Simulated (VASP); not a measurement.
# La8Cd4Ni9 (a cell with a defect) in VASP: single point with PBEsol

Aim: the single point of La8Cd4Ni9 (a cell with a defect) with PBEsol.

Program: VASP 6.6.1. These are calculated values, not measurements. Logs are shortened: lines on timing, memory, paths and dates and some standing lists are left out, and cuts for length are marked.

## 1. The cell of the first run

The cell holds a defect, 21 atoms: a = 8.003 Å, b = 8.411 Å, c = 8.411 Å, α = 118.64°, β = 103.76°, γ = 103.76°.

## 2. Single point, PBEsol, collinear spin

File INCAR:

```
SYSTEM = La8Cd4Ni9
ALGO = Normal
EDIFF = 1E-7
ENCUT = 520
GGA = PS
ISIF = 2
ISMEAR = 0
ISPIN = 2
LASPH = .True.
LCHARG = .True.
LELF = .True.
LMAXMIX = 6
LORBIT = 11
LREAL = Auto
LUSENCCL = .False.
LVHAR = .True.
LWAVE = .False.
MAGMOM = 0 0 0 0 0 0 0 0 0 0 0 0 0 0 0 0 0 0 0 0 2
NBANDS = 133
NELM = 150
PREC = Accurate
SIGMA = 0.05
```

File KPOINTS:

```
k-points
0
Gamma
  3 3 3
  0 0 0
```

File POSCAR:

```
La8Cd4Ni9
1.0
   -8.0032700776      0.0000000000      0.0000000000
    2.0008175194      7.2340589046     -3.7968237331
    2.0008175194     -7.2340589046     -3.7968237331
Cd La Ni
4 8 9
Direct
    0.4404720859     -0.0136139572     -0.0016144758
    0.2479724847      0.4950588298      0.4966176587
    0.0505925371     -0.0115748282     -0.0005046633
    0.7475018597      0.4958636854      0.4958758923
    0.3784191953      0.1135393225      0.4036493994
    0.1156099622      0.5857635259      0.8763427980
    0.8686407028      0.1048596850      0.3714235286
    0.6258432702      0.6196127508      0.8860435028
    0.3763282205      0.3904614074      0.1085040295
    0.1187870189      0.8813355117      0.5984547826
    0.8750981640      0.3936236277      0.1112419518
    0.6205756223      0.8796743901      0.5977257062
    0.5011567016      0.1924304571      0.8060859056
    0.2475881977      0.6903324931      0.2994206700
   -0.0060108853      0.1844293997      0.7958740257
    0.7471237919      0.6977120791      0.2930823038
    0.4915654185      0.7940841350      0.1951435072
    0.2483032068      0.2922795048      0.6978133373
    0.0022568602      0.7950131130      0.1952488039
    0.7466035841      0.2947430950      0.6953295620
    0.7475511638      1.0197346778      0.9762412641
```

Potentials or basis: VASP PAW PBE potentials, release 64 (Cd, La, Ni).

On the command line:

```console
$ cat potpaw_PBE.64/Cd/POTCAR potpaw_PBE.64/La/POTCAR potpaw_PBE.64/Ni/POTCAR > POTCAR
$ mpirun -np 1 vasp_std > vasp.out
```

OUTCAR:

```text
SYSTEM = La8Cd4Ni9
   EDIFF = 1E-7
   ENCUT = 520
   GGA = PS
   ISIF = 2
   ISMEAR = 0
   ISPIN = 2
   LASPH = .True.
   LORBIT = 11
   LREAL = Auto
   NELM = 150
   PREC = Accurate

 ion  position               nearest neighbor table
   1  0.440  0.986  0.998-  21 2.47  17 2.84  13 2.92   3 3.13   6 3.23   5 3.25  10 3.27   9 3.27
                             8 3.56   7 3.58
   2  0.248  0.495  0.497-  14 2.84  18 2.92   8 3.39   7 3.39   6 3.40   5 3.40  12 3.41  11 3.42
                            10 3.42   9 3.43
   3  0.051  0.988  0.999-  21 2.47  19 2.84  15 2.92   1 3.13   6 3.25   5 3.25  10 3.27   9 3.28
                             8 3.56   7 3.57
   4  0.748  0.496  0.496-  20 2.90  16 2.93  12 3.39   8 3.40   7 3.40  11 3.40   9 3.41  10 3.41
                             6 3.41   5 3.42
   5  0.378  0.114  0.404-  20 2.80  18 2.81  19 2.91  17 2.92  13 2.97  14 3.06   3 3.25   1 3.25
                             2 3.40   4 3.42
   6  0.116  0.586  0.876-  20 2.81  18 2.82  17 2.91  19 2.92  15 2.96  14 3.05   1 3.23   3 3.25
                             2 3.40   4 3.41
   7  0.869  0.105  0.371-  21 2.89  19 2.92  17 2.92  20 2.96  18 2.98  16 3.01  15 3.14   2 3.39
                             4 3.40   3 3.57   1 3.58
   8  0.626  0.620  0.886-  17 2.91  21 2.91  19 2.91  20 2.96  18 2.97  16 3.01  13 3.17   2 3.39
                             4 3.40   1 3.56   3 3.56
   9  0.376  0.390  0.109-  14 2.85  13 2.86  16 2.87  15 2.93  17 2.95  18 2.97   1 3.27   3 3.28
[... 8 lines left out ...]
                             8 3.17
  14  0.248  0.690  0.299-  17 2.47  19 2.48  11 2.84   2 2.84  12 2.84  10 2.85   9 2.85   6 3.05
                             5 3.06
  15  0.994  0.184  0.796-  18 2.51  20 2.52  12 2.86  10 2.86   3 2.92  11 2.93   9 2.93   6 2.96
                             7 3.14
  16  0.747  0.698  0.293-  17 2.48  19 2.48  12 2.85  11 2.86  10 2.86   9 2.87   4 2.93   8 3.01
                             7 3.01
  17  0.492  0.794  0.195-  14 2.47  16 2.48   1 2.84   6 2.91   8 2.91   5 2.92   7 2.92  12 2.95
                             9 2.95
  18  0.248  0.292  0.698-  15 2.51  13 2.51   5 2.81   6 2.82   2 2.92   8 2.97  10 2.97   9 2.97
                             7 2.98
  19  0.002  0.795  0.195-  14 2.48  16 2.48   3 2.84   5 2.91   8 2.91   6 2.92   7 2.92  11 2.94
                            10 2.95
  20  0.747  0.295  0.695-  13 2.51  15 2.52   5 2.80   6 2.81   4 2.90   7 2.96   8 2.96  12 3.01
                            11 3.01
  21  0.748  0.020  0.976-   1 2.47   3 2.47  11 2.59  12 2.62   7 2.89   8 2.91

  LATTYP: Found a base centered monoclinic cell.
 ALAT       =     8.5835053926
 B/A-ratio  =     1.6855721698
 C/A-ratio  =     0.9324011242
 COS(beta)  =    -0.4662005621

  Lattice vectors:

 A1 = (   2.0008175194,   7.2340589046,  -3.7968237331)
 A2 = (   2.0008175194,  -7.2340589046,  -3.7968237331)
 A3 = (  -8.0032700776,   0.0000000000,   0.0000000000)

Analysis of symmetry for initial positions (statically):
=====================================================================
 Subroutine PRICEL returns:
 Original cell was already a primitive cell.

 Routine SETGRP: Setting up the symmetry group for a
 base centered monoclinic supercell.

 Subroutine GETGRP returns: Found  1 space group operations
 (whereof  1 operations were pure point group operations)
 out of a pool of  4 trial point group operations.

The static configuration has the point symmetry C_1 .

Analysis of symmetry for dynamics (positions and initial velocities):
=====================================================================
 Subroutine PRICEL returns:
 Original cell was already a primitive cell.

 Routine SETGRP: Setting up the symmetry group for a
 base centered monoclinic supercell.

 Subroutine GETGRP returns: Found  1 space group operations
 (whereof  1 operations were pure point group operations)
 out of a pool of  4 trial point group operations.

The dynamic configuration has the point symmetry C_1 .

Analysis of structural, dynamic, and magnetic symmetry:
=====================================================================
 Subroutine PRICEL returns:
 Original cell was already a primitive cell.

 Routine SETGRP: Setting up the symmetry group for a
 base centered monoclinic supercell.

 Subroutine GETGRP returns: Found  1 space group operations
[... 122 lines left out ...]
   ISTART =      0    job   : 0-new  1-cont  2-samecut
   ICHARG =      2    charge: 1-file 2-atom 10-const
   ISPIN  =      2    spin polarized calculation?
   LNONCOLLINEAR =      F non collinear calculations
   LSORBIT =      F    spin-orbit coupling
   LASPH  =      T    aspherical Exc in radial PAW
   ENCUT  =  520.0 eV  38.22 Ry    6.18 a.u.  14.88 15.64 15.64*2*pi/ulx,y,z
   NELM   =    150;   NELMIN=  2; NELMDL= -5     # of ELM steps
   EDIFF  = 0.1E-06   stopping-criterion for ELM
   LREAL  =      T    real-space projection
   EDIFFG = 0.1E-05   stopping-criterion for IOM
   NSW    =      0    number of steps for IOM
   IBRION =     -1    ionic relax: 0-MD 1-quasi-New 2-CG
   NFREE  =      0    steps in history (QN), initial steepest desc. (CG)
   ISIF   =      2    stress and relaxation
   ISYM   =      2    0-nonsym 1-usesym 2-fastsym
   POTIM  = 0.5000    time-step for ionic-motion
   TEBEG  =    0.0;   TEEND  =   0.0 temperature during run
   PSTRESS=    0.0 pullay stress
   NELECT =     226.0000    total number of electrons
   NUPDOWN=      -1.0000    fix difference up-down
   EMIN   =  10.00;   EMAX   =-10.00  energy-range for DOS
   EFERMI =   0.00;   METHOD = LEGACY
   ISMEAR =     0;   SIGMA  =   0.05  broadening in eV -4-tet -1-fermi 0-gaus
   EFERMI_NEDOS =   21; number of points for ismear=-14 and -15
   IALGO  =     38    algorithm
   IMIX   =      4    mixing-type and parameters
     AMIX     =   0.40;   BMIX     =  1.00
     AMIX_MAG =   1.60;   BMIX_MAG =  1.00
  volume/ion in A,a.u.               =      20.94       141.28
  Fermi-wavevector in a.u.,A,eV,Ry     =   1.311428  2.478239 23.399877  1.719842
  Thomas-Fermi vector in A             =   2.441890
   LORBIT       =     11    0 simple, 1 ext, 2 COOP (PROOUT), +10 PAW based schemes
   GGA     = PS    functional components
   LHFCALC =     F    Hartree Fock is set to
   AEXX    =    0.0000 exact exchange contribution
   IVDW    =     0    specifies the selected vdW correction
   LEPSILON=     F    determine dielectric tensor
   LRPA    =     F    only Hartree local field effects (RPA)
 spin polarized calculation
 Gauss-broadening in eV      SIGMA  =   0.05
  energy-cutoff  :      520.00
  volume of cell :      439.64
 maximum number of plane-waves:     11864
   NGX = 29   NGY = 31   NGZ = 31

 number of electron     225.9999992 magnetization      -0.0024188

 number of electron     225.9999992 magnetization       0.0000065

 Free energy of the ion-electron system (eV)
  ---------------------------------------------------
  ext. energy  EPLUGINS =         0.00000000
  ---------------------------------------------------
  free energy    TOTEN  =      -109.11459473 eV

  energy without entropy =     -109.09514598  energy(sigma->0) =     -109.10487035

 E-fermi :   7.8484     XC(G=0): -11.1652

 val. band max:        7.8409518790   @ k =   0.0000   0.0000  -0.3333
 cond. band min:       7.8541143869   @ k =   0.3333   0.0000  -0.3333
 fundamental gap:      0.0131625079
 Fermi energy:         7.8484467463

 spin component 1

 k-point     1 :       0.0000    0.0000    0.0000
  band No.  band energies     occupation
      1     -24.4030      1.00000
      2     -24.3341      1.00000
      3     -24.3273      1.00000
      4     -24.2978      1.00000
      5     -24.2685      1.00000
      6     -24.2650      1.00000
[... 1781 lines left out ...]
    124       9.0341      0.00000
    125       9.1541      0.00000
 Fermi energy:         7.8484467463

 spin component 2

 k-point     1 :       0.0000    0.0000    0.0000
  band No.  band energies     occupation
      1     -24.4030      1.00000
      2     -24.3341      1.00000
      3     -24.3274      1.00000
      4     -24.2978      1.00000
      5     -24.2686      1.00000
      6     -24.2650      1.00000
[... 1781 lines left out ...]
    124       9.0341      0.00000
    125       9.1541      0.00000
 [bands above 125 left out]

------------------------ aborting loop because EDIFF is reached ----------------------------------------

  FORCE on cell =-STRESS in cart. coord.  units (eV):
  Direction    XX          YY          ZZ          XY          YZ          ZX
  --------------------------------------------------------------------------------------
  -------------------------------------------------------------------------------------
  Total        4.7608309      4.5742682      5.4947163     -0.0951028     -0.0753522      0.2779709
  in kB       17.3497568     16.6698720     20.0242338     -0.3465805     -0.2746038      1.0130013
  external PRESSURE =      18.0146209 kB  Pullay stress =       0.0000000 kB

 VOLUME and BASIS-vectors are now :
 -----------------------------------------------------------------------------
  energy-cutoff  :      520.00
  volume of cell :      439.64
      direct lattice vectors                 reciprocal lattice vectors
    -8.003270078  0.000000000  0.000000000    -0.124948926  0.000000000 -0.065844510
     2.000817519  7.234058905 -3.796823733     0.000000000  0.069117491 -0.131689021
     2.000817519 -7.234058905 -3.796823733    -0.000000000 -0.069117491 -0.131689021

 POSITION                                       TOTAL-FORCE (eV/Angst)
 -----------------------------------------------------------------------------------
      0.44595     -0.08680     -7.53583         0.023979      0.002757     -0.009221
     -0.00043     -0.01128     -3.76522         0.001437     -0.001268      0.003468
      3.57256     -0.08008     -7.54778        -0.022847      0.000372     -0.016277
     -3.99817     -0.00009     -3.76546        -0.000736     -0.007034      0.002739
     -1.99379     -2.09867     -1.96367         0.001295      0.020145      0.013644
      2.00015     -2.10207     -5.55136         0.004062     -0.002422     -0.002929
[... 13 lines left out ...]
     -3.99432     -2.89787     -3.75913        -0.006321     -0.006108     -0.000010
     -3.99009     -6.91942     -3.78155        -0.003518     -0.005037      0.024425
 -----------------------------------------------------------------------------------
    total drift:                               -0.000325      0.000863      0.000672

  FREE ENERGIE OF THE ION-ELECTRON SYSTEM (eV)
  ---------------------------------------------------
  free  energy   TOTEN  =      -109.1145947307 eV

  energy  without entropy=     -109.0951459776  energy(sigma->0) =     -109.10487035

 total charge

# of ion       s       p       d       f       tot
--------------------------------------------------
    1        0.596   0.373   9.443   0.000  10.412
    2        0.609   0.310   9.446   0.000  10.366
    3        0.594   0.372   9.443   0.000  10.410
    4        0.613   0.306   9.446   0.000  10.366
    5        2.081   5.574   0.877   0.161   8.693
    6        2.081   5.574   0.879   0.161   8.695
[... 13 lines left out ...]
   20        0.591   0.299   8.415   0.000   9.305
   21        0.606   0.300   8.500   0.000   9.406
--------------------------------------------------
tot         24.394  48.645 120.545   1.348 194.931

 magnetization (x)

# of ion       s       p       d       f       tot
--------------------------------------------------
    1        0.000  -0.000   0.000   0.000   0.000
    2        0.000   0.000  -0.000   0.000   0.000
    3        0.000  -0.000   0.000   0.000   0.000
    4        0.000   0.000  -0.000   0.000   0.000
    5       -0.000   0.000   0.000  -0.000  -0.000
    6       -0.000   0.000   0.000  -0.000  -0.000
[... 13 lines left out ...]
   20        0.000  -0.000   0.000   0.000   0.000
   21        0.000  -0.000   0.000   0.000   0.000
--------------------------------------------------
tot         -0.000   0.000   0.000  -0.000  -0.000
```

Run time: 27 min. Hardware: 1 × NVIDIA H100 80GB with 1 thread of AMD EPYC 7R13 (Zen 3), shared host; peak memory 2.2 GiB.

Results:

```
Free energy                                           : -109.1146 eV
Pressure                                              : 1.8 GPa
Largest force                                         : 0.034 eV/Å
Band gap on the k mesh                                : zero (filled and empty bands overlap)
Net moment                                            : 0.00 μB per cell
Valence electrons inside the program's atomic spheres : Cd 10.41, 10.37 (each value once); La 8.69, 8.70, 8.64, 8.68, 8.75, 8.74 (each value once); Ni 9.28, 9.33, 9.32, 9.31, 9.30, 9.41 (each value once)
```

Forces on the atoms (eV/Å):
```
Cd   0.024  0.003 -0.009
Cd   0.001 -0.001  0.003
Cd  -0.023  0.000 -0.016
Cd  -0.001 -0.007  0.003
La   0.001  0.020  0.014
La   0.004 -0.002 -0.003
La   0.000 -0.008  0.012
La  -0.009 -0.014 -0.007
La   0.003 -0.018  0.021
La   0.009 -0.012 -0.017
La   0.006  0.033 -0.004
La  -0.010  0.017 -0.011
Ni  -0.011  0.007 -0.006
Ni   0.008  0.004 -0.002
Ni   0.015  0.000 -0.002
Ni  -0.004  0.008  0.002
Ni  -0.014  0.001 -0.002
Ni   0.005 -0.003 -0.002
Ni   0.005 -0.016  0.002
Ni  -0.006 -0.006  0.000
Ni  -0.004 -0.005  0.024
```

Caveat: the moments typed at the start vanished in this run; the PAW data sets were made with another functional, which shifts forces and pressure a little; spin-orbit coupling is left out, which moves the levels of the heavy elements.
